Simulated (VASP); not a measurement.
# Y3Mg (P1) in VASP: further runs, part 2 of 2

VASP 6.6.1.

### 4 Single point, PBEsol

This run uses another cell than the first one, of 30.08 Å³/atom.

INCAR

```
PREC     = Accurate       # precision mode
ENCUT    = 520            # plane-wave cutoff, eV
EDIFF    = 1E-6           # SCF threshold, eV
ISMEAR   = -1             # smearing method
SIGMA    = 0.15           # smearing width, eV
LREAL    = F              # projectors in reciprocal space
LASPH    = T              # aspherical terms in the spheres
NELM     = 80             # most SCF steps
ALGO     = Normal         # electronic algorithm
ISIF     = 2              # what is computed and relaxed
LWAVE    = F              # write WAVECAR
LCHARG   = F              # write CHGCAR
GGA      = PS             # functional
NBANDS   = 26             # bands
```

KPOINTS

```
regular mesh
0
Gamma
  4 4 4
```

POSCAR

```
Y3Mg
1.0
    0.0000000000      3.9185500000      3.9185500000
    3.9185500000      0.0000000000      3.9185500000
    3.9185500000      3.9185500000      0.0000000000
Y Mg
3 1
Direct
    0.4820800000      0.5417000000      0.4738500000
    0.2523700000      0.2298300000      0.2552200000
    0.7422900000      0.7479300000      0.7612900000
    0.0026079911      0.9992479911      0.9896120089
```

Potentials or basis: VASP PAW PBE potentials, release 64 (Y_sv, Mg).

On the command line:

```bash
$ cat potpaw_PBE.64/Y_sv/POTCAR potpaw_PBE.64/Mg/POTCAR > POTCAR
$ mpirun -np 1 vasp_std > vasp.out
```

OUTCAR:

```text
PREC = Accurate
   ENCUT = 520
   EDIFF = 1E-6
   ISMEAR = -1
   LREAL = F
   LASPH = T
   NELM = 80
   ISIF = 2
   GGA = PS

 ion  position               nearest neighbor table
   1  0.482  0.542  0.474-   2 3.11   3 3.23   3 3.35   3 3.42   2 3.45   2 3.50   2 3.54   3 3.59
                             4 3.78   4 3.82   4 3.84
   2  0.252  0.230  0.255-   1 3.11   4 3.32   4 3.38   4 3.40   1 3.45   4 3.48   1 3.50   1 3.54
                             3 3.82   3 3.89   3 3.90   3 3.94   3 3.95   3 4.01
   3  0.742  0.748  0.761-   1 3.23   4 3.35   4 3.35   1 3.35   4 3.39   1 3.42   4 3.49   1 3.59
                             2 3.82   2 3.89   2 3.90   2 3.94   2 3.95   2 4.01
   4  0.003  0.999  0.990-   2 3.32   3 3.35   3 3.35   2 3.38   3 3.39   2 3.40   2 3.48   3 3.49
                             1 3.78   1 3.82   1 3.84

  LATTYP: Found a face centered cubic cell.
 ALAT       =     7.8371000000

  Lattice vectors:

 A1 = (   0.0000000000,   3.9185500000,   3.9185500000)
 A2 = (   3.9185500000,   0.0000000000,   3.9185500000)
 A3 = (   3.9185500000,   3.9185500000,   0.0000000000)

Analysis of symmetry for initial positions (statically):
[... 177 lines left out ...]
 E-fermi :   2.8666     XC(G=0):  -9.3705

 val. band max:        2.8418909905   @ k =   0.5000   0.5000   0.5000
 cond. band min:       2.8821070493   @ k =   0.0000   0.2500   0.0000
 fundamental gap:      0.0402160588
 Fermi energy:         2.8665854389

 k-point     1 :       0.0000    0.0000    0.0000
  band No.  band energies     occupation
      1     -39.8732      2.00000
      2     -39.8054      2.00000
      3     -39.7267      2.00000
      4     -20.1218      2.00000
      5     -20.0461      2.00000
      6     -19.9505      2.00000
[... 685 lines left out ...]
     25       5.9674      0.00000
     26       6.1646      0.00000

 [... further k-points ...]

------------------------ aborting loop because EDIFF is reached ----------------------------------------

  FORCE on cell =-STRESS in cart. coord.  units (eV):
  Direction    XX          YY          ZZ          XY          YZ          ZX
  --------------------------------------------------------------------------------------
  -------------------------------------------------------------------------------------
  Total       -1.0249189     -1.2746913     -1.1683250     -0.1218295     -0.3547820      0.0877980
  in kB      -13.6456397    -16.9710785    -15.5549301     -1.6220229     -4.7235219      1.1689308
  external PRESSURE =     -15.3905494 kB  Pullay stress =       0.0000000 kB

 VOLUME and BASIS-vectors are now :
 -----------------------------------------------------------------------------
  energy-cutoff  :      520.00
  volume of cell :      120.34
      direct lattice vectors                 reciprocal lattice vectors
     0.000000000  3.918550000  3.918550000    -0.127598219  0.127598219  0.127598219
     3.918550000  0.000000000  3.918550000     0.127598219 -0.127598219  0.127598219
     3.918550000  3.918550000  0.000000000     0.127598219  0.127598219 -0.127598219

 POSITION                                       TOTAL-FORCE (eV/Angst)
 -----------------------------------------------------------------------------------
      3.97948      3.74586      4.01173        -0.252722      0.669629     -0.532962
      1.90069      1.98902      1.88952         0.306302     -0.461297      0.435581
      5.91395      5.89185      5.83950        -0.133641     -0.349737      0.257165
      7.79345      3.88806      3.92582         0.080061      0.141405     -0.159784
 -----------------------------------------------------------------------------------
    total drift:                                0.000243     -0.000221      0.000095

  FREE ENERGIE OF THE ION-ELECTRON SYSTEM (eV)
  ---------------------------------------------------
  free  energy   TOTEN  =       -22.0287038783 eV

  energy  without entropy=      -21.6137048103  energy(sigma->0) =      -21.82120434
```

OSZICAR:

```text
N       E                     dE             d eps       ncg     rms          rms(c)
DAV:   1     0.163935629188E+03    0.16394E+03   -0.16750E+04  1896   0.123E+03
DAV:   2    -0.590293857395E+01   -0.16984E+03   -0.16496E+03  2188   0.295E+02
DAV:   3    -0.220668501523E+02   -0.16164E+02   -0.15809E+02  3546   0.508E+01
DAV:   4    -0.227932205255E+02   -0.72637E+00   -0.72332E+00  2448   0.121E+01
DAV:   5    -0.228223022500E+02   -0.29082E-01   -0.29064E-01  2932   0.202E+00    0.380E+01
DAV:   6    -0.221171818841E+02    0.70512E+00   -0.12841E+00  2038   0.485E+00    0.233E+01
DAV:   7    -0.220535780173E+02    0.63604E-01   -0.14123E+00  2832   0.538E+00    0.242E+00
DAV:   8    -0.220294441063E+02    0.24134E-01   -0.28902E-01  2336   0.228E+00    0.736E-01
DAV:   9    -0.220289201687E+02    0.52394E-03   -0.17896E-02  2960   0.839E-01    0.264E-01
DAV:  10    -0.220288169049E+02    0.10326E-03   -0.42660E-03  2228   0.411E-01    0.934E-02
DAV:  11    -0.220287041225E+02    0.11278E-03   -0.11426E-03  2114   0.155E-01    0.249E-02
DAV:  12    -0.220287037260E+02    0.39650E-06   -0.55886E-05  2432   0.424E-02    0.131E-02
DAV:  13    -0.220287038783E+02   -0.15234E-06   -0.61645E-06  2366   0.143E-02
   1 F= -.22028704E+02 E0= -.21821204E+02  d E =-.414999E+00
```

stdout:

```text
POSCAR found type information on POSCAR Y Mg
 POSCAR found :  2 types and       4 ions
 scaLAPACK will be used
 -----------------------------------------------------------------------------
|                                                                             |
|                                                                             |
|     You enforced a specific xc type in the INCAR file but a different       |
|     I HOPE YOU KNOW WHAT YOU ARE DOING!                                     |
|                                                                             |
 -----------------------------------------------------------------------------

 LDA part: xc-table for (Slater+PW92), standard interpolation
 POSCAR, INCAR and KPOINTS ok, starting setup
 FFT: planning ... GRIDC
 FFT: planning ... GRID_SOFT
 FFT: planning ... GRID
 WAVECAR not read
 entering main loop
```

Run time: 4.3 min. Hardware: 1 thread of Intel Xeon 8259CL, shared host; peak memory 0.33 GiB.

Results:

```yaml
Free_energy: -22.0287 eV
Pressure: -1.5 GPa
Largest_force: 0.892 eV/Å
Band_gap_on_the_k_mesh: zero (an odd number of electrons rules out a gap without spin polarisation)
```

Forces in eV/Å, atoms in the order of the input:
```
Y   -0.253  0.670 -0.533
Y    0.306 -0.461  0.436
Y   -0.134 -0.350  0.257
Mg   0.080  0.141 -0.160
```

Stress tensor (GPa, compression positive):
```
-1.36 -0.16  0.12
-0.16 -1.70 -0.47
 0.12 -0.47 -1.56
```

Levels at points of the mesh, in eV from the Fermi level:
```
           k point  band 15  band 16  band 17  band 18  band 19  band 20
(0.00, 0.00, 0.00)    -0.94    -0.67    -0.66    -0.64     0.49     0.56
(0.50, 0.00, 0.00)    -0.90    -0.88    -0.04     0.26     0.35     0.49
(0.00, 0.50, 0.00)    -0.90    -0.86    -0.10     0.10     0.19     0.50
(0.00, 0.00, 0.50)    -0.90    -0.87    -0.09     0.15     0.31     0.48
(0.50, 0.50, 0.50)    -0.89    -0.89    -0.02     0.31     0.34     0.50
(0.50, 0.50, 0.00)    -1.54    -1.47     0.08     0.27     0.29     0.51
(0.00, 0.50, 0.50)    -1.54    -1.47     0.09     0.25     0.27     0.49
(0.50, 0.00, 0.50)    -1.54    -1.46     0.12     0.27     0.30     0.54
```

Caveat: the PAW data sets were made with another functional, which shifts forces and pressure a little.

### 5 Overview

| cell | gap on the mesh (eV) | pressure (GPa) | largest force (eV/Å) |
| --- | --- | --- | --- |
| a = 5.532 Å, angles 60.0°, 4 atoms, atomic positions A | none | -1.3 | 0.90 |
| a = 5.542 Å, angles 60.0°, 4 atoms, atomic positions A | none | -1.5 | 0.89 |
| a = 5.542 Å, angles 60.0°, 4 atoms, atomic positions B | none | -1.5 | 0.89 |

Alike in all rows: task single point; level PBEsol; potentials or basis VASP PAW PBE potentials, release 64 (Y_sv, Mg); no spin polarisation; k mesh 4 × 4 × 4; cutoff (eV) 520; smearing fermi-dirac 0.15 eV.

Caveats: the PAW data sets were made with another functional, which shifts forces and pressure a little.

Total energies depend on the potentials used, so only differences within one code and one set of settings carry meaning.

The gap in the log of VASP goes by the Fermi energy; the results here count the filled bands.